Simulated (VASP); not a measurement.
# AgI: what moves the LDA gap besides the functional

How far does the LDA gap of AgI depend on mesh and cell? The starting structure is a measured crystal structure from the Crystallography Open Database. The atoms were first relaxed with LDA in that cell, in a run that isn't shown, and the relaxed structure is the one below.

Calculated with VASP 6.6.1; Kohn-Sham DFT with plane waves and PAW; LDA.

### 1. Starting point

Symmetry: P6_3mc, No. 186, hexagonal system. The conventional cell has a = 4.598 Å, b = 4.598 Å, c = 7.514 Å, α = 90.00°, β = 90.00°, γ = 120.00°. Nearest to I lie 4 Ag at 2.82 Å. Nearest to Ag lie 4 I at 2.82 Å. Farther neighbours and most contacts between anions are not listed.

### 2. Reference bands

Input file INCAR:

```
SYSTEM = AgI
PREC = Accurate
ENCUT = 350
EDIFF = 1E-06
NELM = 100
ISMEAR = 0
SIGMA = 0.03
LREAL = .FALSE.
ALGO = Normal
GGA = CA
NBANDS = 32
LASPH = .TRUE.
LORBIT = 11
LWAVE = .FALSE.
LCHARG = .FALSE.
KPAR = 8
```

Input file POSCAR:

```
AgI
1.0
    4.5980000000      0.0000000000      0.0000000000
   -2.2990000000      3.9819848066      0.0000000000
    0.0000000000      0.0000000000      7.5140000000
I Ag
2 2
Direct
    0.6666666667      0.3333333333      0.5025630282
    0.3333333333      0.6666666667      0.0025630282
    0.6666666667      0.3333333333      0.1274369718
    0.3333333333      0.6666666667      0.6274369718
```

Input file KPOINTS:

```
Automatic mesh
0
Gamma
6 6 4
0 0 0
```

Input file KPOINTS_OPT:

```
Line mode
10
Line-mode
Reciprocal
  0.00000000   0.00000000   0.00000000 GAMMA
  0.50000000   0.00000000   0.00000000 M

  0.50000000   0.00000000   0.00000000 M
  0.33333333   0.33333333   0.00000000 K

  0.33333333   0.33333333   0.00000000 K
  0.00000000   0.00000000   0.00000000 GAMMA

  0.00000000   0.00000000   0.00000000 GAMMA
  0.00000000   0.00000000   0.50000000 A

  0.00000000   0.00000000   0.50000000 A
  0.50000000   0.00000000   0.50000000 L

  0.50000000   0.00000000   0.50000000 L
  0.33333333   0.33333333   0.50000000 H

  0.33333333   0.33333333   0.50000000 H
  0.00000000   0.00000000   0.50000000 A

  0.50000000   0.00000000   0.50000000 L
  0.50000000   0.00000000   0.00000000 M

  0.33333333   0.33333333   0.00000000 K
  0.33333333   0.33333333   0.50000000 H
```

The projector-augmented-wave data sets are I and Ag (LDA family, release 64).

Launch:

```sh
$ mpirun -np 8 vasp_std
```

Log:

```text
[banner, memory and clock lines left out]
running    8 mpi-ranks, on    1 nodes
 distrk:  each k-point on    1 cores,    8 groups
 distr:  one band on    1 cores,    1 groups

 POSCAR found type information on POSCAR I Ag
 POSCAR found :  2 types and       4 ions
|                                                                             |
|           W    W    AA    RRRRR   N    N  II  N    N   GGGG   !!!           |
|           W    W   A  A   R    R  NN   N  II  NN   N  G    G  !!!           |
|           W    W  A    A  R    R  N N  N  II  N N  N  G       !!!           |
|           W WW W  AAAAAA  RRRRR   N  N N  II  N  N N  G  GGG   !            |
|           WW  WW  A    A  R   R   N   NN  II  N   NN  G    G                |
|           W    W  A    A  R    R  N    N  II  N    N   GGGG   !!!           |
|                                                                             |
|     For optimal performance we recommend to set                             |
|       NCORE = 2 up to number-of-cores-per-socket                            |
|     NCORE specifies how many cores store one orbital (NPAR=cpu/NCORE).      |
|     This setting can greatly improve the performance of VASP for DFT.       |
|     The default, NCORE=1 might be grossly inefficient on modern             |
|     multi-core architectures or massively parallel machines. Do your        |
|     Unfortunately you need to use the default for GW and RPA                |
|     calculations (for HF NCORE is supported but not extensively tested      |
|     yet).                                                                   |
|                                                                             |

 LDA part: xc-table for (Slater(with rela. corr.)+CA(PZ))
 , standard interpolation
 POSCAR, INCAR and KPOINTS ok, starting setup
 FFT: planning ... GRIDC
 FFT: planning ... GRID_SOFT
 FFT: planning ... GRID
 WAVECAR not read
 entering main loop
       N       E                     dE             d eps       ncg     rms          rms(c)
DAV:   1     0.159661631970E+03    0.15966E+03   -0.12242E+04  1344   0.704E+02
DAV:   2    -0.479932294313E+01   -0.16446E+03   -0.15627E+03  1576   0.175E+02
DAV:   3    -0.122400731162E+02   -0.74408E+01   -0.74011E+01  1632   0.368E+01
DAV:   4    -0.123776261564E+02   -0.13755E+00   -0.13754E+00  1672   0.489E+00
DAV:   5    -0.123785320922E+02   -0.90594E-03   -0.90593E-03  1656   0.452E-01    0.745E+00
DAV:   6    -0.121787539001E+02    0.19978E+00   -0.55878E-01  1504   0.728E+00    0.547E+00
DAV:   7    -0.121688062504E+02    0.99476E-02   -0.83224E-02  1576   0.111E+00    0.201E+00
DAV:   8    -0.121658612844E+02    0.29450E-02   -0.38402E-03  1536   0.441E-01    0.207E-01
DAV:   9    -0.121657848287E+02    0.76456E-04   -0.77509E-04  1584   0.226E-01    0.518E-02
DAV:  10    -0.121657903671E+02   -0.55385E-05   -0.27584E-05  1576   0.455E-02    0.266E-02
DAV:  11    -0.121657978854E+02   -0.75182E-05   -0.15794E-05  1520   0.261E-02    0.142E-02
DAV:  12    -0.121657967718E+02    0.11136E-05   -0.54676E-06  1512   0.231E-02    0.597E-03
DAV:  13    -0.121657971045E+02   -0.33274E-06   -0.14446E-06  1104   0.423E-03
   1 F= -.12165797E+02 E0= -.12165797E+02  d E =-.234416E-18
 Start KPOINTS_OPT (optional k-point list driver)
k-point batch [1-21\90]
       N       E                     dE             ncg
DAV:   1     0.275727212172E+04   -0.10478E+05     1344
DAV:   2    -0.696668015216E+03   -0.34539E+04     1568
DAV:   3    -0.846506913733E+03   -0.14984E+03     1560
DAV:   4    -0.849313259454E+03   -0.28063E+01     1712
DAV:   5    -0.849333093890E+03   -0.19834E-01     1624
DAV:   6    -0.849333643120E+03   -0.54923E-03     1680
DAV:   7    -0.849333655616E+03   -0.12496E-04     1552
DAV:   8    -0.849333656024E+03   -0.40802E-06     1160
[...]
k-point batch [85-90\90]
       N       E                     dE             ncg
DAV:   1     0.126798416322E+05   -0.44744E+04      384
DAV:   2     0.117036516999E+05   -0.97619E+03      456
DAV:   3     0.116634146730E+05   -0.40237E+02      472
DAV:   4     0.116626544456E+05   -0.76023E+00      496
DAV:   5     0.116626495594E+05   -0.48862E-02      480
DAV:   6     0.116626494299E+05   -0.12955E-03      488
DAV:   7     0.116626494271E+05   -0.27818E-05      440
DAV:   8     0.116626494270E+05   -0.95948E-07      304
```

The job ended after 19 s (8 MPI ranks of Intel Xeon 6975P-C (Granite Rapids), shared host; peak memory 1.7 GiB; 2.4 min of CPU time).

The logs omit lines about the potential files and the build; timing stands in the text.

OUTCAR, selected parts (step 2):

```text
ion  position               nearest neighbor table
   1  0.667  0.333  0.503-   4 2.82   4 2.82   4 2.82   3 2.82
   2  0.333  0.667  0.003-   3 2.82   3 2.82   3 2.82   4 2.82
   3  0.667  0.333  0.127-   2 2.82   2 2.82   2 2.82   1 2.82
   4  0.333  0.667  0.627-   1 2.82   1 2.82   1 2.82   2 2.82

  LATTYP: Found a hexagonal cell.
 ALAT       =     4.5980000000
 C/A-ratio  =     1.6341887777

 Subroutine GETGRP returns: Found 12 space group operations
 (whereof  6 operations were pure point group operations)

The static configuration has the point symmetry C_3v.
 The point group associated with its full space group is C_6v.

 Found     21 irreducible k-points:

   k-points           NKPTS =     21   k-points in BZ     NKDIM =     21   number of bands    NBANDS=     32

   dimension x,y,z NGX =    28 NGY =   28 NGZ =   48
   dimension x,y,z NGXF=    56 NGYF=   56 NGZF=   96

   ENCUT  =  350.0 eV  25.72 Ry    5.07 a.u.   7.01  7.01 11.46*2*pi/ulx,y,z

   NELECT =      36.0000    total number of electrons

 k-points in reciprocal lattice and weights: Automatic mesh
   0.00000000  0.00000000  0.00000000       0.007
   0.16666667  0.00000000  0.00000000       0.042
   0.33333333 -0.00000000  0.00000000       0.042
   0.50000000 -0.00000000  0.00000000       0.021
   0.16666667  0.16666667  0.00000000       0.042
   0.33333333  0.16666667  0.00000000       0.083
   0.33333333  0.33333333  0.00000000       0.014
   0.00000000  0.00000000  0.25000000       0.014
   0.16666667  0.00000000  0.25000000       0.083
[...]
0.33333333  0.16666667  0.50000000       0.083
   0.33333333  0.33333333  0.50000000       0.014

 average (electrostatic) potential at core
       1 -93.5115       2 -93.5115       3 -75.1463       4 -75.1463

 E-fermi :   3.0384

 k-point     1 :       0.0000    0.0000    0.0000
  band No.  band energies     occupation
    ...
     14       2.1420      2.00000
     15       2.1420      2.00000
     16       2.7901      2.00000
     17       2.8621      2.00000
     18       2.8621      2.00000
     19       3.9760      0.00000
     20       5.3004      0.00000
     21       8.4874      0.00000
     22       8.4874      0.00000
     23       8.6496      0.00000
    ...

 k-point     2 :       0.1667    0.0000    0.0000
  band No.  band energies     occupation
    ...
     14       1.4529      2.00000
     15       1.8608      2.00000
     16       2.0063      2.00000
     17       2.6138      2.00000
     18       2.6859      2.00000
     19       4.9001      0.00000
     20       6.0170      0.00000
     21       7.8659      0.00000
     22       8.7528      0.00000
     23       8.7858      0.00000
    ...

 k-point     3 :       0.3333   -0.0000    0.0000
  band No.  band energies     occupation
    ...
     14       0.5505      2.00000
     15       1.0180      2.00000
     16       1.3325      2.00000
     17       2.1405      2.00000
     18       2.3227      2.00000
     19       5.8110      0.00000
     20       6.3525      0.00000
     21       7.6697      0.00000
     22       8.3446      0.00000
     23       9.0220      0.00000
    ...

  Total       -2.3362119     -2.3362119     -2.3562588      0.0000000      0.0000000      0.0000000
  in kB      -27.2071501    -27.2071501    -27.4406130      0.0000000      0.0000000      0.0000000
  external PRESSURE =     -27.2849711 kB  Pullay stress =       0.0000000 kB

  energy-cutoff  :      350.00
  volume of cell :      137.58
      direct lattice vectors                 reciprocal lattice vectors
     4.598000000  0.000000000  0.000000000     0.217485863  0.125565522  0.000000000
    -2.299000000  3.981984807  0.000000000     0.000000000  0.251131044  0.000000000
     0.000000000  0.000000000  7.514000000     0.000000000  0.000000000  0.133084908

 POSITION                                       TOTAL-FORCE (eV/Angst)
 -----------------------------------------------------------------------------------
      2.29900      1.32733      3.77626         0.000000      0.000000      0.001398
     -0.00000      2.65466      0.01926         0.000000     -0.000000      0.001398
      2.29900      1.32733      0.95756        -0.000000      0.000000     -0.001398
     -0.00000      2.65466      4.71456         0.000000     -0.000000     -0.001398
 -----------------------------------------------------------------------------------
    total drift:                               -0.000000      0.000000     -0.001089

  FREE ENERGIE OF THE ION-ELECTRON SYSTEM (eV)
  ---------------------------------------------------
  free  energy   TOTEN  =       -12.1657971045 eV

  energy  without entropy=      -12.1657971045  energy(sigma->0) =      -12.16579710

 total charge
# of ion       s       p       d       tot
------------------------------------------
    1        1.504   2.740   0.034   4.278
    2        1.504   2.740   0.034   4.278
    3        0.314   0.229   9.277   9.820
    4        0.314   0.229   9.277   9.820
--------------------------------------------------
tot          3.636   5.938  18.623  28.197

[... 3 further parts left out ...]
```

Spin-orbit coupling is off here; with elements this heavy it can split and shift levels by tenths of an eV. At this level the cell is under a tension of 2.7 GPa, so at these settings it is away from equilibrium.

The reference gap is 1.114 eV.

### 3. Bands with cell and atoms relaxed by LDA

Against step 2 the input has another starting structure. The cell comes from a relaxation at this level, not shown (128.00 Å³).

INCAR is that of step 2.

Input file POSCAR:

```
AgI
1.0
    4.4891225970      0.0000000000      0.0000000000
   -2.2445612985      3.8876942097      0.0000000000
    0.0000000000      0.0000000000      7.3343705780
I Ag
2 2
Direct
    0.6666666667      0.3333333333      0.5025697370
    0.3333333333      0.6666666667      0.0025697370
    0.6666666667      0.3333333333      0.1274302630
    0.3333333333      0.6666666667      0.6274302630
```

KPOINTS is that of step 2.

KPOINTS_OPT is that of step 2.

Launch:

```sh
$ mpirun -np 8 vasp_std
```

Log:

```text
[banner, memory and clock lines left out]
running    8 mpi-ranks, on    1 nodes
[...]
[... a notice as in an earlier step ...]

 LDA part: xc-table for (Slater(with rela. corr.)+CA(PZ))
 , standard interpolation
 POSCAR, INCAR and KPOINTS ok, starting setup
[...]
entering main loop
       N       E                     dE             d eps       ncg     rms          rms(c)
DAV:   1     0.162001650063E+03    0.16200E+03   -0.12382E+04  1344   0.713E+02
DAV:   2    -0.504217939542E+01   -0.16704E+03   -0.15899E+03  1528   0.179E+02
DAV:   3    -0.123641891213E+02   -0.73220E+01   -0.72834E+01  1664   0.373E+01
DAV:   4    -0.124916534515E+02   -0.12746E+00   -0.12744E+00  1672   0.485E+00
[...]
DAV:  10    -0.122449065815E+02   -0.32582E-05   -0.26227E-05  1560   0.469E-02    0.273E-02
DAV:  11    -0.122449127579E+02   -0.61763E-05   -0.13674E-05  1528   0.242E-02    0.141E-02
DAV:  12    -0.122449122005E+02    0.55741E-06   -0.44288E-06  1480   0.211E-02
   1 F= -.12244912E+02 E0= -.12244912E+02  d E =-.249189E-15
 Start KPOINTS_OPT (optional k-point list driver)
k-point batch [1-21\90]
       N       E                     dE             ncg
DAV:   1     0.320106457593E+04   -0.10195E+05     1344
DAV:   2    -0.310491413632E+03   -0.35116E+04     1576
DAV:   3    -0.457730076293E+03   -0.14724E+03     1608
DAV:   4    -0.460424912544E+03   -0.26948E+01     1688
DAV:   5    -0.460443866156E+03   -0.18954E-01     1624
DAV:   6    -0.460444387478E+03   -0.52132E-03     1664
DAV:   7    -0.460444399639E+03   -0.12161E-04     1552
DAV:   8    -0.460444400038E+03   -0.39996E-06     1176
[...]
k-point batch [85-90\90]
       N       E                     dE             ncg
DAV:   1     0.128477195756E+05   -0.45681E+04      384
DAV:   2     0.118724507652E+05   -0.97527E+03      440
DAV:   3     0.118341756205E+05   -0.38275E+02      464
DAV:   4     0.118334677958E+05   -0.70782E+00      504
DAV:   5     0.118334633887E+05   -0.44071E-02      480
DAV:   6     0.118334632744E+05   -0.11431E-03      504
DAV:   7     0.118334632719E+05   -0.25353E-05      440
DAV:   8     0.118334632718E+05   -0.85876E-07      312
```

It took 15 s on 8 MPI ranks; peak memory 1.7 GiB; 1.8 min of CPU time.

Parts of OUTCAR (step 3):

```text
  Total       -0.2358270     -0.2358270     -0.2282193      0.0000000      0.0000000     -0.0000000
  in kB       -2.9518057     -2.9518057     -2.8565812      0.0000000      0.0000000     -0.0000000
  external PRESSURE =      -2.9200642 kB  Pullay stress =       0.0000000 kB

 POSITION                                       TOTAL-FORCE (eV/Angst)
 -----------------------------------------------------------------------------------
      2.24456      1.29590      3.68603        -0.000000      0.000000     -0.003406
     -0.00000      2.59180      0.01885         0.000000     -0.000000     -0.003406
      2.24456      1.29590      0.93462         0.000000     -0.000000      0.003406
     -0.00000      2.59180      4.60181        -0.000000      0.000000      0.003406
 -----------------------------------------------------------------------------------
    total drift:                               -0.000001     -0.000001      0.000848

  FREE ENERGIE OF THE ION-ELECTRON SYSTEM (eV)
  ---------------------------------------------------
  free  energy   TOTEN  =       -12.2449122005 eV

  energy  without entropy=      -12.2449122005  energy(sigma->0) =      -12.24491220

[... 1 part as in an earlier step ...]

[... 2 further parts left out ...]
[key lines of the parts left out:]
E-fermi :   3.8662
```

With cell and atoms relaxed by LDA the gap is 1.125 eV, +0.011 eV from the reference.

### 4. Bands with a 9×9×4 mesh

Against step 2 the input has a 9×9×4 mesh.

INCAR is that of step 3.

Input file POSCAR:

```
AgI
1.0
    4.5980000000      0.0000000000      0.0000000000
   -2.2990000000      3.9819848066      0.0000000000
    0.0000000000      0.0000000000      7.5140000000
I Ag
2 2
Direct
    0.6666666667      0.3333333333      0.5025630282
    0.3333333333      0.6666666667      0.0025630282
    0.6666666667      0.3333333333      0.1274369718
    0.3333333333      0.6666666667      0.6274369718
```

Input file KPOINTS:

```
Automatic mesh
0
Gamma
9 9 4
0 0 0
```

KPOINTS_OPT is that of step 3.

Launch:

```sh
$ mpirun -np 8 vasp_std
```

Log:

```text
[... set-up lines as in an earlier step ...]
 entering main loop
       N       E                     dE             d eps       ncg     rms          rms(c)
DAV:   1     0.158743402036E+03    0.15874E+03   -0.12395E+04  2320   0.710E+02
DAV:   2    -0.490264305099E+01   -0.16365E+03   -0.15592E+03  2648   0.175E+02
DAV:   3    -0.122439167118E+02   -0.73413E+01   -0.73024E+01  2832   0.365E+01
DAV:   4    -0.123788939859E+02   -0.13498E+00   -0.13496E+00  2904   0.486E+00
[...]
DAV:  11    -0.121670694346E+02   -0.74847E-05   -0.15700E-05  2688   0.260E-02    0.141E-02
DAV:  12    -0.121670683336E+02    0.11010E-05   -0.54582E-06  2600   0.231E-02    0.597E-03
DAV:  13    -0.121670686602E+02   -0.32662E-06   -0.14261E-06  1984   0.420E-03
   1 F= -.12167069E+02 E0= -.12167069E+02  d E =-.986317E-19
 Start KPOINTS_OPT (optional k-point list driver)
k-point batch [1-36\90]
       N       E                     dE             ncg
DAV:   1     0.485533569028E+04   -0.12349E+05     2304
DAV:   2    -0.110875770754E+04   -0.59641E+04     2744
DAV:   3    -0.137745132302E+04   -0.26869E+03     2736
DAV:   4    -0.138240659257E+04   -0.49553E+01     2896
DAV:   5    -0.138244178865E+04   -0.35196E-01     2824
DAV:   6    -0.138244274372E+04   -0.95506E-03     2848
DAV:   7    -0.138244276534E+04   -0.21620E-04     2728
DAV:   8    -0.138244276603E+04   -0.68919E-06     1872
[...]
k-point batch [73-90\90]
       N       E                     dE             ncg
DAV:   1     0.148585867757E+05   -0.13111E+05     1152
DAV:   2     0.119244800973E+05   -0.29341E+04     1344
DAV:   3     0.118012479657E+05   -0.12323E+03     1424
DAV:   4     0.117989160069E+05   -0.23320E+01     1448
DAV:   5     0.117989007233E+05   -0.15284E-01     1440
DAV:   6     0.117989003073E+05   -0.41594E-03     1464
DAV:   7     0.117989002982E+05   -0.90777E-05     1360
DAV:   8     0.117989002979E+05   -0.30414E-06      904
```

It took 22 s on 8 MPI ranks; peak memory 2 GiB.

From OUTCAR (step 4):

```text
  Total       -2.3443635     -2.3443635     -2.3549302      0.0000000      0.0000000      0.0000000
  in kB      -27.3020824    -27.3020824    -27.4251409      0.0000000      0.0000000      0.0000000
  external PRESSURE =     -27.3431019 kB  Pullay stress =       0.0000000 kB

 POSITION                                       TOTAL-FORCE (eV/Angst)
 -----------------------------------------------------------------------------------
      2.29900      1.32733      3.77626         0.000000      0.000000      0.002476
     -0.00000      2.65466      0.01926        -0.000000      0.000000      0.002476
      2.29900      1.32733      0.95756        -0.000000     -0.000000     -0.002476
     -0.00000      2.65466      4.71456         0.000000     -0.000000     -0.002476
 -----------------------------------------------------------------------------------
    total drift:                               -0.000000      0.000000     -0.001088

  FREE ENERGIE OF THE ION-ELECTRON SYSTEM (eV)
  ---------------------------------------------------
  free  energy   TOTEN  =       -12.1670686602 eV

  energy  without entropy=      -12.1670686602  energy(sigma->0) =      -12.16706866

[... 1 part as in an earlier step ...]

[... 2 further parts left out ...]
[key lines of the parts left out:]
E-fermi :   3.0379
```

With a 9×9×4 mesh the gap is 1.114 eV, +0.000 eV from the reference.

### 5. Comparison

| run | gap (eV) | change (eV) | core minutes |
| --- | --- | --- | --- |
| reference | 1.114 | - | 2.59 |
| cell and atoms relaxed by LDA | 1.125 | 0.011 | 1.95 |
| a 9×9×4 mesh | 1.114 | 0.0 | 2.93 |

Core minutes are wall time times ranks of the run shown, on a shared host.

### 6. Results

```json
{
  "reference gap": "1.114 eV",
  "gap with cell and atoms relaxed by LDA": "1.125 eV",
  "gap with a 9×9×4 mesh": "1.114 eV"
}
```

Among the runs that read a gap along the path, the one with cell and atoms relaxed by LDA moves it most, by +0.011 eV. On finer settings it changes by +0.000 eV with a 9×9×4 mesh, not denser along every axis. The functional's own error isn't tested here. Further runs on this material are not shown.

[Lines on the potential files, build, host, timing and source positions are cut from VASP's logs without a mark.]

[Logs are printed without paths, hosts, clocks, repeated set-up lines and the standing remarks that a program may print on its own settings, such as how far it seeks lower states.]

[Hosts, paths, dates, database ids (printed as entryN), source tags and the programs' standing remarks are cut or masked in the printed files.]
